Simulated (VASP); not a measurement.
# SrAlGe (P-6m2) in VASP: further runs

The runs below take SrAlGe through single point, with r2SCAN.

Everything below comes from runs of VASP 6.6.1. Logs are shortened: lines on timing, memory, paths and dates and some standing lists are left out, and cuts for length are marked.

**1. The cell of the first run**

It takes space group P-6m2 (No. 187, hexagonal). The conventional cell has a = 4.361 Å, b = 4.361 Å, c = 4.492 Å, α = 90.00°, β = 90.00°, γ = 120.00°. Within 4.5 Å of Sr (site symmetry -6m2) lie 6 Ge at 3.37 Å and 6 Al at 3.37 Å and 8 Sr at 4.36 to 4.49 Å. Al (site symmetry -6m2) has 3 Ge at 2.52 Å and 6 Sr at 3.37 Å within 3.4 Å. Ge (site symmetry -6m2) has 3 Al at 2.52 Å and 6 Sr at 3.37 Å within 3.4 Å.

**2. Single point, r2SCAN (uniaxial strain along c: -6.0 %)**

The input, POSCAR:

```
SrAlGe
1.0
    4.3609672741      0.0000000000      0.0000000000
   -2.1804836371      3.7767084445      0.0000000000
    0.0000000000      0.0000000000      4.4922808586
Sr Al Ge
1 1 1
Direct
    0.0000000024     -0.0000000024      0.0000000000
    0.6666666662      0.3333333338      0.5000000000
    0.3333333315      0.6666666685      0.5000000000
```

The input, INCAR.step1:

```
SYSTEM = SrAlGe
  PREC = Accurate
  ENCUT = 550
  ISMEAR = 0
  SIGMA = 0.1
  LREAL = .False.
  LASPH = .True.
  NELM = 120
  NBANDS = 20
  GGA = PE
  ALGO = Normal
  EDIFF = 1E-5
  LWAVE = .True.
  LCHARG = .False.
  GGA_COMPAT = .False.
```

The input, INCAR.step2:

```
SYSTEM = SrAlGe
  PREC = Accurate
  ENCUT = 550
  EDIFF = 1E-6
  ISMEAR = 0
  SIGMA = 0.1
  LREAL = .False.
  LASPH = .True.
  NELM = 120
  ALGO = Normal
  ISIF = 2
  LWAVE = .False.
  LCHARG = .False.
  METAGGA = R2SCAN
  LMIXTAU = .True.
  NBANDS = 20
  ISTART = 1
  GGA_COMPAT = .False.
```

The input, KPOINTS:

```
regular mesh
0
Gamma
  12 12 10
  0 0 0
```

Potentials or basis: VASP PAW PBE potentials, release 64 (Sr_sv, Al, Ge_d).

Launch:

```
$ cat potpaw_PBE.64/Sr_sv/POTCAR potpaw_PBE.64/Al/POTCAR potpaw_PBE.64/Ge_d/POTCAR > POTCAR
$ cp INCAR.step1 INCAR
$ mpirun -np 1 vasp_std > vasp.out
$ cp INCAR.step2 INCAR
$ mpirun -np 1 vasp_std > vasp.out
```

OUTCAR:

```text
SYSTEM = SrAlGe
   PREC = Accurate
   ENCUT = 550
   EDIFF = 1E-6
   ISMEAR = 0
   LREAL = .False.
   LASPH = .True.
   NELM = 120
   ISIF = 2
   METAGGA = R2SCAN
   ISTART = 1

 ion  position               nearest neighbor table
   1  0.000  1.000  0.000-   3 3.37   3 3.37   2 3.37   2 3.37   2 3.37   2 3.37   3 3.37   3 3.37
                             3 3.37   3 3.37   2 3.37   2 3.37
   2  0.667  0.333  0.500-   3 2.52   3 2.52   3 2.52   1 3.37   1 3.37   1 3.37   1 3.37   1 3.37
                             1 3.37
   3  0.333  0.667  0.500-   2 2.52   2 2.52   2 2.52   1 3.37   1 3.37   1 3.37   1 3.37   1 3.37
                             1 3.37

  LATTYP: Found a hexagonal cell.
 ALAT       =     4.3609672741
 C/A-ratio  =     1.0301111144

  Lattice vectors:

 A1 = (   4.3609672741,   0.0000000000,   0.0000000000)
 A2 = (  -2.1804836371,   3.7767084445,   0.0000000000)
 A3 = (   0.0000000000,   0.0000000000,   4.4922808586)

Analysis of symmetry for initial positions (statically):
=====================================================================
 Subroutine PRICEL returns:
 Original cell was already a primitive cell.

 Routine SETGRP: Setting up the symmetry group for a
 hexagonal supercell.

 Subroutine GETGRP returns: Found 12 space group operations
 (whereof 12 operations were pure point group operations)
 out of a pool of 24 trial point group operations.

The static configuration has the point symmetry D_3h.

Analysis of symmetry for dynamics (positions and initial velocities):
=====================================================================
 Subroutine PRICEL returns:
 Original cell was already a primitive cell.

 Routine SETGRP: Setting up the symmetry group for a
 hexagonal supercell.

 Subroutine GETGRP returns: Found 12 space group operations
 (whereof 12 operations were pure point group operations)
 out of a pool of 24 trial point group operations.

The dynamic configuration has the point symmetry D_3h.

 Subroutine INISYM returns: Found 12 space group operations
 (whereof 12 operations are pure point group operations),
 and found     1 'primitive' translations

----------------------------------------------------------------------------------------

                                     Primitive cell

  volume of cell :      73.9883

  direct lattice vectors                    reciprocal lattice vectors
     4.360967274  0.000000000  0.000000000     0.229306926  0.132390415  0.000000000
    -2.180483637  3.776708445  0.000000000     0.000000000  0.264780831  0.000000000
     0.000000000  0.000000000  4.492280859     0.000000000  0.000000000  0.222604069

  length of vectors
     4.360967274  4.360967274  4.492280859     0.264780831  0.264780831  0.222604069

  position of ions in fractional coordinates (direct lattice)
     0.000000002  0.999999998  0.000000000
     0.666666666  0.333333334  0.500000000
     0.333333332  0.666666668  0.500000000

  ion indices of the primitive-cell ions
   primitive index   ion index
                 1           1
                 2           2
                 3           3

----------------------------------------------------------------------------------------

 KPOINTS: regular mesh

Automatic generation of k-mesh.
 Grid dimensions read from file:
 generate k-points for:   12   12   10

 Generating k-lattice:

  Cartesian coordinates                     Fractional coordinates (reciprocal lattice)
     0.019108910  0.011032535  0.000000000     0.083333333  0.000000000  0.000000000
     0.000000000  0.022065069  0.000000000     0.000000000  0.083333333  0.000000000
     0.000000000  0.000000000  0.022260407     0.000000000  0.000000000  0.100000000

  Length of vectors
     0.022065069  0.022065069  0.022260407

  Shift w.r.t. Gamma in fractional coordinates (k-lattice)
     0.000000000  0.000000000  0.000000000

 Subroutine IBZKPT returns following result:
 ===========================================

 Found    114 irreducible k-points:

 Following reciprocal coordinates:
            Coordinates               Weight
  0.000000  0.000000  0.000000      1.000000
  0.083333  0.000000  0.000000      6.000000
  0.166667  0.000000  0.000000      6.000000
  0.250000  0.000000  0.000000      6.000000
  0.333333  0.000000  0.000000      6.000000
  0.416667  0.000000  0.000000      6.000000
[... 16 lines left out ...]
  0.250000  0.000000  0.100000     12.000000
  0.333333  0.000000  0.100000     12.000000
 [... further k-points ...]
   k-points           NKPTS =    114   k-points in BZ     NKDIM =    114   number of bands    NBANDS=     20
   number of dos      NEDOS =    301   number of ions     NIONS =      3
   total plane-waves  NPLWV =  46656
   dimension x,y,z NGX =    36 NGY =   36 NGZ =   36
   dimension x,y,z NGXF=    72 NGYF=   72 NGZF=   72
   ions per type =               1   1   1
   NGX,Y,Z   is equivalent  to a cutoff of  13.72, 13.72, 13.32 a.u.
   NGXF,Y,Z  is equivalent  to a cutoff of  27.45, 27.45, 26.65 a.u.
 SYSTEM =  SrAlGe
   PREC   = accura    normal or accurate (medium, high low for compatibility)
   ISTART =      1    job   : 0-new  1-cont  2-samecut
   ICHARG =      0    charge: 1-file 2-atom 10-const
   ISPIN  =      1    spin polarized calculation?
   LNONCOLLINEAR =      F non collinear calculations
   LSORBIT =      F    spin-orbit coupling
   LASPH  =      T    aspherical Exc in radial PAW
   ENCUT  =  550.0 eV  40.42 Ry    6.36 a.u.   8.34  8.34  8.59*2*pi/ulx,y,z
   NELM   =    120;   NELMIN=  2; NELMDL=  0     # of ELM steps
   EDIFF  = 0.1E-05   stopping-criterion for ELM
   LREAL  =      F    real-space projection
   EDIFFG = 0.1E-04   stopping-criterion for IOM
   NSW    =      0    number of steps for IOM
   IBRION =     -1    ionic relax: 0-MD 1-quasi-New 2-CG
   NFREE  =      0    steps in history (QN), initial steepest desc. (CG)
   ISIF   =      2    stress and relaxation
   ISYM   =      2    0-nonsym 1-usesym 2-fastsym
   POTIM  = 0.5000    time-step for ionic-motion
   TEBEG  =    0.0;   TEEND  =   0.0 temperature during run
   PSTRESS=    0.0 pullay stress
   NELECT =      27.0000    total number of electrons
   NUPDOWN=      -1.0000    fix difference up-down
   EMIN   =  10.00;   EMAX   =-10.00  energy-range for DOS
   EFERMI =   0.00;   METHOD = LEGACY
   ISMEAR =     0;   SIGMA  =   0.10  broadening in eV -4-tet -1-fermi 0-gaus
   EFERMI_NEDOS =   21; number of points for ismear=-14 and -15
   IALGO  =     38    algorithm
   IMIX   =      4    mixing-type and parameters
     AMIX     =   0.40;   BMIX     =  1.00
     AMIX_MAG =   1.60;   BMIX_MAG =  1.00
  volume/ion in A,a.u.               =      24.66       166.43
  Fermi-wavevector in a.u.,A,eV,Ry     =   1.169881  2.210755 18.621227  1.368622
  Thomas-Fermi vector in A             =   2.306347
   LORBIT       =      0    0 simple, 1 ext, 2 COOP (PROOUT), +10 PAW based schemes
   METAGGA = R2SCAN    functional components
   LHFCALC =     F    Hartree Fock is set to
   AEXX    =    0.0000 exact exchange contribution
   IVDW    =     0    specifies the selected vdW correction
   LEPSILON=     F    determine dielectric tensor
   LRPA    =     F    only Hartree local field effects (RPA)
 non-spin polarized calculation
 Gauss-broadening in eV      SIGMA  =   0.10
  energy-cutoff  :      550.00
  volume of cell :       73.99
 maximum number of plane-waves:      2194
 NGX is ok and might be reduce to    36
   NGX = 17   NGY = 17   NGZ = 17

 number of electron      26.9999986 magnetization

 Free energy of the ion-electron system (eV)
  ---------------------------------------------------
  ext. energy  EPLUGINS =         0.00000000
  ---------------------------------------------------
  free energy    TOTEN  =       -37.32227969 eV

  energy without entropy =      -37.31624618  energy(sigma->0) =      -37.31926293

 E-fermi :   4.6640     XC(G=0): -10.1398

 val. band max:        4.6348082214   @ k =   0.3333   0.0833   0.1000
 cond. band min:       4.6842793460   @ k =   0.2500   0.0833   0.4000
 fundamental gap:      0.0494711246
 Fermi energy:         4.6640378712

 k-point     1 :       0.0000    0.0000    0.0000
  band No.  band energies     occupation
      1     -32.0898      2.00000
      2     -20.3727      2.00000
      3     -20.3727      2.00000
      4     -20.3202      2.00000
      5     -20.3202      2.00000
      6     -20.3197      2.00000
[... 12 lines left out ...]
     19       9.2683      0.00000
     20       9.9182      0.00000

 k-point     2 :       0.0833    0.0000    0.0000
  band No.  band energies     occupation
      1     -32.0892      2.00000
      2     -20.3727      2.00000
      3     -20.3724      2.00000
      4     -20.3203      2.00000
      5     -20.3202      2.00000
      6     -20.3195      2.00000
[... 12 lines left out ...]
     19       9.2089      0.00000
     20       9.9794      0.00000

 k-point     3 :       0.1667    0.0000    0.0000
  band No.  band energies     occupation
      1     -32.0876      2.00000
      2     -20.3727      2.00000
      3     -20.3718      2.00000
      4     -20.3206      2.00000
      5     -20.3203      2.00000
      6     -20.3191      2.00000
[... 12 lines left out ...]
     19       8.9282      0.00000
     20       9.7673      0.00000

 k-point     4 :       0.2500    0.0000    0.0000
  band No.  band energies     occupation
      1     -32.0855      2.00000
      2     -20.3728      2.00000
      3     -20.3708      2.00000
      4     -20.3211      2.00000
      5     -20.3204      2.00000
      6     -20.3185      2.00000
[... 12 lines left out ...]
     19       8.6567      0.00000
     20       9.6424      0.00000

 k-point     5 :       0.3333    0.0000    0.0000
  band No.  band energies     occupation
      1     -32.0833      2.00000
      2     -20.3728      2.00000
      3     -20.3699      2.00000
      4     -20.3216      2.00000
      5     -20.3204      2.00000
      6     -20.3179      2.00000
[... 12 lines left out ...]
     19       9.0393      0.00000
     20      10.4003      0.00000

 k-point     6 :       0.4167    0.0000    0.0000
  band No.  band energies     occupation
      1     -32.0818      2.00000
      2     -20.3728      2.00000
      3     -20.3693      2.00000
      4     -20.3219      2.00000
      5     -20.3205      2.00000
      6     -20.3175      2.00000
[... 12 lines left out ...]
     19       9.6332      0.00000
     20      10.6539      0.00000

 k-point     7 :       0.5000    0.0000    0.0000
  band No.  band energies     occupation
      1     -32.0812      2.00000
      2     -20.3729      2.00000
      3     -20.3690      2.00000
      4     -20.3220      2.00000
      5     -20.3205      2.00000
      6     -20.3174      2.00000
[... 12 lines left out ...]
     19       9.8957      0.00000
     20      10.2623      0.00000
[... 277 lines left out ...]
 k-point    20 :       0.0000    0.0000    0.1000
  band No.  band energies     occupation
      1     -32.0894      2.00000
      2     -20.3727      2.00000
      3     -20.3727      2.00000
      4     -20.3202      2.00000
      5     -20.3202      2.00000
      6     -20.3195      2.00000
[... 12 lines left out ...]
     19       9.4838      0.00000
     20       9.9391      0.00000

 k-point    21 :       0.0833    0.0000    0.1000
  band No.  band energies     occupation
      1     -32.0889      2.00000
      2     -20.3727      2.00000
      3     -20.3724      2.00000
      4     -20.3204      2.00000
      5     -20.3203      2.00000
      6     -20.3194      2.00000
[... 12 lines left out ...]
     19       9.4818      0.00000
     20       9.6864      0.00000

 k-point    22 :       0.1667    0.0000    0.1000
  band No.  band energies     occupation
      1     -32.0873      2.00000
      2     -20.3727      2.00000
      3     -20.3717      2.00000
      4     -20.3207      2.00000
      5     -20.3203      2.00000
      6     -20.3189      2.00000
[... 12 lines left out ...]
     19       9.3732      0.00000
     20       9.7239      0.00000

 k-point    23 :       0.2500    0.0000    0.1000
  band No.  band energies     occupation
      1     -32.0852      2.00000
      2     -20.3728      2.00000
      3     -20.3708      2.00000
      4     -20.3211      2.00000
      5     -20.3204      2.00000
      6     -20.3184      2.00000
[... 12 lines left out ...]
     19       9.2601      0.00000
     20       9.8169      0.00000

 k-point    24 :       0.3333    0.0000    0.1000
  band No.  band energies     occupation
      1     -32.0831      2.00000
      2     -20.3728      2.00000
      3     -20.3699      2.00000
      4     -20.3215      2.00000
      5     -20.3205      2.00000
      6     -20.3178      2.00000
[... 12 lines left out ...]
     19       9.4431      0.00000
     20      10.3043      0.00000

 [... further k-points ...]

------------------------ aborting loop because EDIFF is reached ----------------------------------------

  FORCE on cell =-STRESS in cart. coord.  units (eV):
  Direction    XX          YY          ZZ          XY          YZ          ZX
  --------------------------------------------------------------------------------------
  -------------------------------------------------------------------------------------
  Total       -0.5433243     -0.5433243      1.8935557      0.0000000     -0.0000000      0.0000000
  in kB      -11.7653961    -11.7653961     41.0039300      0.0000000     -0.0000000      0.0000000
  external PRESSURE =       5.8243793 kB  Pullay stress =       0.0000000 kB

 VOLUME and BASIS-vectors are now :
 -----------------------------------------------------------------------------
  energy-cutoff  :      550.00
  volume of cell :       73.99
      direct lattice vectors                 reciprocal lattice vectors
     4.360967274  0.000000000  0.000000000     0.229306926  0.132390415  0.000000000
    -2.180483637  3.776708445  0.000000000     0.000000000  0.264780831  0.000000000
     0.000000000  0.000000000  4.492280859     0.000000000  0.000000000  0.222604069

 POSITION                                       TOTAL-FORCE (eV/Angst)
 -----------------------------------------------------------------------------------
     -2.18048      3.77671      0.00000         0.000000      0.000000      0.000000
      2.18048      1.25890      2.24614         0.000000     -0.000000      0.000000
     -0.00000      2.51781      2.24614        -0.000000      0.000000      0.000000
 -----------------------------------------------------------------------------------
    total drift:                               -0.000004      0.000003     -0.000000

  FREE ENERGIE OF THE ION-ELECTRON SYSTEM (eV)
  ---------------------------------------------------
  free  energy   TOTEN  =       -37.3222796871 eV

  energy  without entropy=      -37.3162461804  energy(sigma->0) =      -37.31926293
```

Wall time 8.5 min (1 thread of Intel Xeon 8259CL, shared host); peak memory 0.37 GiB.

Results:

```
Free energy            : -37.3223 eV
Pressure               : 0.6 GPa
Band gap on the k mesh : zero (an odd number of electrons rules out a gap without spin polarisation)
```

Stress tensor (GPa, compression positive):
```
-1.18  0.00  0.00
 0.00 -1.18  0.00
 0.00  0.00  4.10
```

Caveat: the cell differs from its parent crystal (uniaxial strain along c: -6.0 %); the stress differs along the axes, from -1 to 4 GPa; the PAW data sets were made with another functional, which shifts forces and pressure a little.

(Part 1 of 2 ends here.)

The gap in the log of VASP goes by the Fermi energy; the results here count the filled bands.